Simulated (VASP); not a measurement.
# NbSiAs (P1) in VASP: single point with PBEsol

Aim: the single point of NbSiAs with PBEsol.

Program: VASP 6.6.1. These are calculated values, not measurements. Logs are shortened: lines on timing, memory, paths and dates and some standing lists are left out, and cuts for length are marked.

**1. The cell of the first run**

The typed cell holds 24 atoms: a = 7.012 Å, b = 7.012 Å, c = 7.906 Å, α = 90.00°, β = 90.00°, γ = 90.00°.

**2. Single point, PBEsol**

INCAR

```
SYSTEM = NbSiAs
ALGO = Normal ; EDIFF = 1E-6
ENCUT = 520 ; GGA = PS
ISIF = 2 ; ISMEAR = -1
LASPH = .TRUE. ; LCHARG = .TRUE.
LELF = .TRUE. ; LREAL = Auto
LVHAR = .TRUE. ; LWAVE = .FALSE.
NBANDS = 106 ; NELM = 60
PREC = Accurate ; SIGMA = 0.146
```

KPOINTS

```
k-points
0
G
  2 2 2
  0 0 0
```

POSCAR

```
NbSiAs
1.0
    7.0121153160      0.0000000000      0.0000000000
    0.0000000000      7.0121153160      0.0000000000
    0.0000000000      0.0000000000      7.9059200136
Nb Si As
8 8 8
Direct
    0.2527013490      0.0072518773      0.2618802108
   -0.0072508790      0.2511193728      0.7422590906
    0.2447451194      0.4939064525      0.2435060052
    0.0028221156      0.7474116959      0.7455108311
    0.7461841063     -0.0015441845      0.2477060224
    0.5042655234      0.2462098699      0.7434989210
    0.7592932746      0.4976361401      0.2523473545
    0.5015580665      0.7462035013      0.7463199716
    0.0059956230      0.0011448756     -0.0018338157
    0.2533786054      0.2488497296      0.0023082703
   -0.0025485890      0.5072265415      0.0106695995
    0.2497182264      0.7496733529      0.0011120780
    0.5080893339      0.0114332119     -0.0019508166
    0.7359110293      0.2441532865      0.0149365286
    0.4949750316      0.4893681643     -0.0041016099
    0.7531625996      0.7499611405      0.0047880575
    0.2456477001      0.0017187396      0.6119482605
    0.0024169597      0.2597800974      0.3967001936
    0.2501939744      0.4852127848      0.6154447543
    0.0065854593      0.7522902523      0.3813737041
    0.7469323826      0.0019320846      0.6185267485
    0.5051060686      0.2547047388      0.3855280593
    0.7482953094      0.4930955702      0.6086330233
    0.4937122172      0.7547907816      0.3912479502
```

Potentials or basis: VASP PAW PBE potentials, release 64 (Nb_sv, Si, As).

On the command line:

```console
cat potpaw_PBE.64/Nb_sv/POTCAR potpaw_PBE.64/Si/POTCAR potpaw_PBE.64/As/POTCAR > POTCAR
mpirun -np 1 vasp_std > vasp.out
```

OUTCAR:

```text
SYSTEM = NbSiAs
   EDIFF = 1E-6
   ENCUT = 520
   GGA = PS
   ISIF = 2
   ISMEAR = -1
   LASPH = .TRUE.
   LREAL = Auto
   NELM = 60
   PREC = Accurate

 ion  position               nearest neighbor table
   1  0.253  0.007  0.262-  24 2.65  20 2.66  10 2.66  22 2.66   9 2.71  18 2.71  12 2.74  13 2.75
                            17 2.77
   2  0.993  0.251  0.742-  23 2.63  19 2.64  21 2.64   9 2.68  17 2.70  18 2.73  10 2.75  11 2.78
                            14 2.81
   3  0.245  0.494  0.244-  11 2.53  10 2.57  12 2.62  15 2.63  18 2.66  20 2.69  22 2.72  24 2.79
                            19 2.94
   4  0.003  0.747  0.746-  12 2.66   9 2.68  17 2.68  11 2.69  16 2.70  21 2.72  19 2.73  23 2.75
                            20 2.88
   5  0.746  0.998  0.248-  14 2.52  13 2.59  16 2.59   9 2.69  22 2.70  24 2.71  20 2.73  18 2.82
                            21 2.93
   6  0.504  0.246  0.743-  13 2.60  21 2.61  15 2.63  19 2.65  23 2.66  14 2.69  10 2.70  17 2.70
                            22 2.83
   7  0.759  0.498  0.252-  11 2.54  14 2.59  16 2.64  18 2.64  22 2.68  20 2.69  15 2.75  24 2.82
                            23 2.82
   8  0.502  0.746  0.746-  15 2.67  12 2.68  21 2.68  16 2.70  23 2.71  13 2.72  19 2.74  17 2.75
                            24 2.81
   9  0.006  0.001  0.998-  10 2.46  12 2.46  16 2.50  14 2.55   4 2.68   2 2.68   5 2.69   1 2.71

  10  0.253  0.249  0.002-  15 2.39  13 2.44   9 2.46  11 2.55   3 2.57   1 2.66   6 2.70   2 2.75

  11  0.997  0.507  0.011-  16 2.42  12 2.45   3 2.53   7 2.54  10 2.55  14 2.60   4 2.69   2 2.78

  12  0.250  0.750  0.001-  11 2.45   9 2.46  15 2.51  13 2.58   3 2.62   4 2.66   8 2.68   1 2.74

  13  0.508  0.011  0.998-  14 2.29  10 2.44  16 2.51  12 2.58   5 2.59   6 2.60   8 2.72   1 2.75

  14  0.736  0.244  0.015-  13 2.29  15 2.42   5 2.52   9 2.55   7 2.59  11 2.60   6 2.69   2 2.81

  15  0.495  0.489  0.996-  10 2.39  14 2.42  12 2.51  16 2.57   6 2.63   3 2.63   8 2.67   7 2.75

  16  0.753  0.750  0.005-  11 2.42   9 2.50  13 2.51  15 2.57   5 2.59   7 2.64   4 2.70   8 2.70

  17  0.246  0.002  0.612-   4 2.68   2 2.70   6 2.70   8 2.75   1 2.77
  18  0.002  0.260  0.397-   7 2.64   3 2.66   1 2.71   2 2.73   5 2.82  19 2.92
  19  0.250  0.485  0.615-   2 2.64   6 2.65   4 2.73   8 2.74  18 2.92   3 2.94
  20  0.007  0.752  0.381-   1 2.66   7 2.69   3 2.69   5 2.73   4 2.88
  21  0.747  0.002  0.619-   6 2.61   2 2.64   8 2.68   4 2.72   5 2.93
  22  0.505  0.255  0.386-   1 2.66   7 2.68   5 2.70   3 2.72   6 2.83
  23  0.748  0.493  0.609-   2 2.63   6 2.66   8 2.71   4 2.75   7 2.82
  24  0.494  0.755  0.391-   1 2.65   5 2.71   3 2.79   8 2.81   7 2.82

  LATTYP: Found a simple tetragonal cell.
 ALAT       =     7.0121153160
 C/A-ratio  =     1.1274657728

  Lattice vectors:

 A1 = (   7.0121153160,   0.0000000000,   0.0000000000)
 A2 = (   0.0000000000,   7.0121153160,   0.0000000000)
 A3 = (   0.0000000000,   0.0000000000,   7.9059200136)

Analysis of symmetry for initial positions (statically):
=====================================================================
 Subroutine PRICEL returns:
 Original cell was already a primitive cell.

 Routine SETGRP: Setting up the symmetry group for a
 simple tetragonal supercell.

 Subroutine GETGRP returns: Found  1 space group operations
 (whereof  1 operations were pure point group operations)
 out of a pool of 16 trial point group operations.

The static configuration has the point symmetry C_1 .

Analysis of symmetry for dynamics (positions and initial velocities):
=====================================================================
 Subroutine PRICEL returns:
 Original cell was already a primitive cell.

 Routine SETGRP: Setting up the symmetry group for a
 simple tetragonal supercell.

 Subroutine GETGRP returns: Found  1 space group operations
 (whereof  1 operations were pure point group operations)
 out of a pool of 16 trial point group operations.

The dynamic configuration has the point symmetry C_1 .

 Subroutine INISYM returns: Found  1 space group operations
 (whereof  1 operations are pure point group operations),
 and found     1 'primitive' translations

----------------------------------------------------------------------------------------

                                     Primitive cell

  volume of cell :     388.7322

  direct lattice vectors                    reciprocal lattice vectors
     7.012115316  0.000000000  0.000000000     0.142610319  0.000000000  0.000000000
     0.000000000  7.012115316  0.000000000     0.000000000  0.142610319  0.000000000
     0.000000000  0.000000000  7.905920014     0.000000000  0.000000000  0.126487493

  length of vectors
     7.012115316  7.012115316  7.905920014     0.142610319  0.142610319  0.126487493

  position of ions in fractional coordinates (direct lattice)
     0.252701349  0.007251877  0.261880211
     0.992749121  0.251119373  0.742259091
     0.244745119  0.493906452  0.243506005
     0.002822116  0.747411696  0.745510831
     0.746184106  0.998455816  0.247706022
     0.504265523  0.246209870  0.743498921
[... 16 lines left out ...]
     0.748295309  0.493095570  0.608633023
     0.493712217  0.754790782  0.391247950

  ion indices of the primitive-cell ions
   primitive index   ion index
                 1           1
                 2           2
                 3           3
                 4           4
                 5           5
                 6           6
[... 16 lines left out ...]
                23          23
                24          24

----------------------------------------------------------------------------------------

 KPOINTS: k-points

Automatic generation of k-mesh.
 Grid dimensions read from file:
 generate k-points for:    2    2    2

 Generating k-lattice:

  Cartesian coordinates                     Fractional coordinates (reciprocal lattice)
     0.071305159  0.000000000  0.000000000     0.500000000  0.000000000  0.000000000
     0.000000000  0.071305159  0.000000000     0.000000000  0.500000000  0.000000000
     0.000000000  0.000000000  0.063243746     0.000000000  0.000000000  0.500000000

  Length of vectors
     0.071305159  0.071305159  0.063243746

  Shift w.r.t. Gamma in fractional coordinates (k-lattice)
     0.000000000  0.000000000  0.000000000

 Subroutine IBZKPT returns following result:
 ===========================================

 Found      8 irreducible k-points:

 Following reciprocal coordinates:
            Coordinates               Weight
  0.000000  0.000000  0.000000      1.000000
  0.500000  0.000000  0.000000      1.000000
  0.000000  0.500000  0.000000      1.000000
  0.500000  0.500000  0.000000      1.000000
  0.000000  0.000000  0.500000      1.000000
  0.500000  0.000000  0.500000      1.000000
  0.000000  0.500000  0.500000      1.000000
  0.500000  0.500000  0.500000      1.000000
   k-points           NKPTS =      8   k-points in BZ     NKDIM =      8   number of bands    NBANDS=    106
   number of dos      NEDOS =    301   number of ions     NIONS =     24
   total plane-waves  NPLWV = 174960
   dimension x,y,z NGX =    54 NGY =   54 NGZ =   60
   dimension x,y,z NGXF=   108 NGYF=  108 NGZF=  120
   ions per type =               8   8   8
   NGX,Y,Z   is equivalent  to a cutoff of  12.80, 12.80, 12.62 a.u.
   NGXF,Y,Z  is equivalent  to a cutoff of  25.61, 25.61, 25.23 a.u.
 SYSTEM =  NbSiAs
   PREC   = accura    normal or accurate (medium, high low for compatibility)
   ISTART =      0    job   : 0-new  1-cont  2-samecut
   ICHARG =      2    charge: 1-file 2-atom 10-const
   ISPIN  =      1    spin polarized calculation?
   LNONCOLLINEAR =      F non collinear calculations
   LSORBIT =      F    spin-orbit coupling
   LASPH  =      T    aspherical Exc in radial PAW
   ENCUT  =  520.0 eV  38.22 Ry    6.18 a.u.  13.04 13.04 14.70*2*pi/ulx,y,z
   NELM   =     60;   NELMIN=  2; NELMDL= -5     # of ELM steps
   EDIFF  = 0.1E-05   stopping-criterion for ELM
   LREAL  =      T    real-space projection
   EDIFFG = 0.1E-04   stopping-criterion for IOM
   NSW    =      0    number of steps for IOM
   IBRION =     -1    ionic relax: 0-MD 1-quasi-New 2-CG
   NFREE  =      0    steps in history (QN), initial steepest desc. (CG)
   ISIF   =      2    stress and relaxation
   ISYM   =      2    0-nonsym 1-usesym 2-fastsym
   POTIM  = 0.5000    time-step for ionic-motion
   TEBEG  =    0.0;   TEEND  =   0.0 temperature during run
   PSTRESS=    0.0 pullay stress
   NELECT =     176.0000    total number of electrons
   NUPDOWN=      -1.0000    fix difference up-down
   EMIN   =  10.00;   EMAX   =-10.00  energy-range for DOS
   EFERMI =   0.00;   METHOD = LEGACY
   ISMEAR =    -1;   SIGMA  =   0.15  broadening in eV -4-tet -1-fermi 0-gaus
   EFERMI_NEDOS =   21; number of points for ismear=-14 and -15
   IALGO  =     38    algorithm
   IMIX   =      4    mixing-type and parameters
     AMIX     =   0.40;   BMIX     =  1.00
     AMIX_MAG =   1.60;   BMIX_MAG =  1.00
  volume/ion in A,a.u.               =      16.20       109.30
  Fermi-wavevector in a.u.,A,eV,Ry     =   1.257078  2.375533 21.500539  1.580245
  Thomas-Fermi vector in A             =   2.390755
   LORBIT       =      0    0 simple, 1 ext, 2 COOP (PROOUT), +10 PAW based schemes
   GGA     = PS    functional components
   LHFCALC =     F    Hartree Fock is set to
   AEXX    =    0.0000 exact exchange contribution
   IVDW    =     0    specifies the selected vdW correction
   LEPSILON=     F    determine dielectric tensor
   LRPA    =     F    only Hartree local field effects (RPA)
 non-spin polarized calculation
  energy-cutoff  :      520.00
  volume of cell :      388.73
 maximum number of plane-waves:     10532
 NGX is ok and might be reduce to    54
   NGX = 27   NGY = 27   NGZ = 29

 number of electron     175.9999999 magnetization

 Free energy of the ion-electron system (eV)
  ---------------------------------------------------
  ext. energy  EPLUGINS =         0.00000000
  ---------------------------------------------------
  free energy    TOTEN  =      -189.96356819 eV

  energy without entropy =     -189.45034703  energy(sigma->0) =     -189.70695761

 E-fermi :   9.9976     XC(G=0): -11.8004

 val. band max:        9.9922123403   @ k =   0.5000   0.0000   0.5000
 cond. band min:      10.0116872056   @ k =   0.0000   0.5000   0.5000
 fundamental gap:      0.0194748653
 Fermi energy:         9.9976121866

 k-point     1 :       0.0000    0.0000    0.0000
  band No.  band energies     occupation
      1     -45.0965      2.00000
      2     -45.0875      2.00000
      3     -45.0830      2.00000
      4     -45.0303      2.00000
      5     -45.0272      2.00000
      6     -45.0145      2.00000
[... 92 lines left out ...]
     99      12.0059      0.00000
    100      12.1643      0.00000

 k-point     2 :       0.5000    0.0000    0.0000
  band No.  band energies     occupation
      1     -45.0946      2.00000
      2     -45.0873      2.00000
      3     -45.0849      2.00000
      4     -45.0286      2.00000
      5     -45.0268      2.00000
      6     -45.0162      2.00000
[... 607 lines left out ...]
     99      11.8177      0.00001
    100      11.8624      0.00001

 k-point     8 :       0.5000    0.5000    0.5000
  band No.  band energies     occupation
      1     -45.0943      2.00000
      2     -45.0871      2.00000
      3     -45.0846      2.00000
      4     -45.0290      2.00000
      5     -45.0260      2.00000
      6     -45.0165      2.00000
[... 92 lines left out ...]
     99      11.6490      0.00002
    100      11.6699      0.00002
 [bands above 100 left out]

------------------------ aborting loop because EDIFF is reached ----------------------------------------

  FORCE on cell =-STRESS in cart. coord.  units (eV):
  Direction    XX          YY          ZZ          XY          YZ          ZX
  --------------------------------------------------------------------------------------
  -------------------------------------------------------------------------------------
  Total       -4.6325828     -3.8293528     -6.2778965      0.5634274     -1.8721622     -0.2823068
  in kB      -19.0933995    -15.7828507    -25.8746343      2.3221917     -7.7162011     -1.1635403
  external PRESSURE =     -20.2502948 kB  Pullay stress =       0.0000000 kB

 VOLUME and BASIS-vectors are now :
 -----------------------------------------------------------------------------
  energy-cutoff  :      520.00
  volume of cell :      388.73
      direct lattice vectors                 reciprocal lattice vectors
     7.012115316  0.000000000  0.000000000     0.142610319  0.000000000  0.000000000
     0.000000000  7.012115316  0.000000000     0.000000000  0.142610319  0.000000000
     0.000000000  0.000000000  7.905920014     0.000000000  0.000000000  0.126487493

 POSITION                                       TOTAL-FORCE (eV/Angst)
 -----------------------------------------------------------------------------------
      1.77197      0.05085      2.07040        -0.086790     -0.274524     -1.111411
      6.96127      1.76088      5.86824         0.397411     -0.243913      1.306409
      1.71618      3.46333      1.92514         0.902233      0.654906      1.832560
      0.01979      5.24094      5.89395        -0.230621      0.076868      0.143156
      5.23233      7.00129      1.95834         0.626965     -0.035119      1.578722
      3.53597      1.72645      5.87804        -0.529868      0.211354      0.347712
[... 16 lines left out ...]
      5.24713      3.45764      4.81180         0.093405      0.610389      0.184621
      3.46197      5.29268      3.09317         0.391522     -0.419394     -0.352219
 -----------------------------------------------------------------------------------
    total drift:                                0.009200     -0.001174     -0.019461

  FREE ENERGIE OF THE ION-ELECTRON SYSTEM (eV)
  ---------------------------------------------------
  free  energy   TOTEN  =      -189.9635681914 eV

  energy  without entropy=     -189.4503470280  energy(sigma->0) =     -189.70695761
```

It took 15 min on 1 thread of Intel Xeon Platinum 8259CL at 2.50GHz (Skylake/Cascade Lake), shared host; peak memory 0.54 GiB.

Results:

```
Free energy            : -189.9636 eV
Pressure               : -2.0 GPa
Largest force          : 2.485 eV/Å
Band gap on the k mesh : zero (bands 88 and 89 overlap by 0.29 eV)
```

Forces on the atoms (eV/Å):
```
Nb  -0.087 -0.275 -1.111
Nb   0.397 -0.244  1.306
Nb   0.902  0.655  1.833
Nb  -0.231  0.077  0.143
Nb   0.627 -0.035  1.579
Nb  -0.530  0.211  0.348
Nb  -1.253  0.506  0.765
Nb  -0.223  0.086  0.165
Si  -0.405  0.156  0.047
Si  -0.831 -0.155 -0.496
Si   0.061 -0.895 -1.511
Si   0.432  0.272 -0.214
Si  -1.147 -1.789  0.018
Si   1.842  1.029 -1.314
Si   0.557  1.101  0.038
Si  -0.485 -0.046 -0.631
As   0.194 -0.270  0.164
As  -0.090 -0.768 -0.606
As  -0.068  0.838 -0.248
As  -0.315  0.051  0.371
As   0.311 -0.586 -0.553
As  -0.144 -0.112  0.078
As   0.093  0.610  0.185
As   0.392 -0.419 -0.352
```

Stress tensor (GPa, compression positive):
```
-1.91  0.23 -0.12
 0.23 -1.58 -0.77
-0.12 -0.77 -2.59
```

Caveat: the k points lie up to 0.45 Å⁻¹ apart; the atoms stand as in a frame of molecular dynamics; the PAW data sets were made with another functional, which shifts forces and pressure a little.
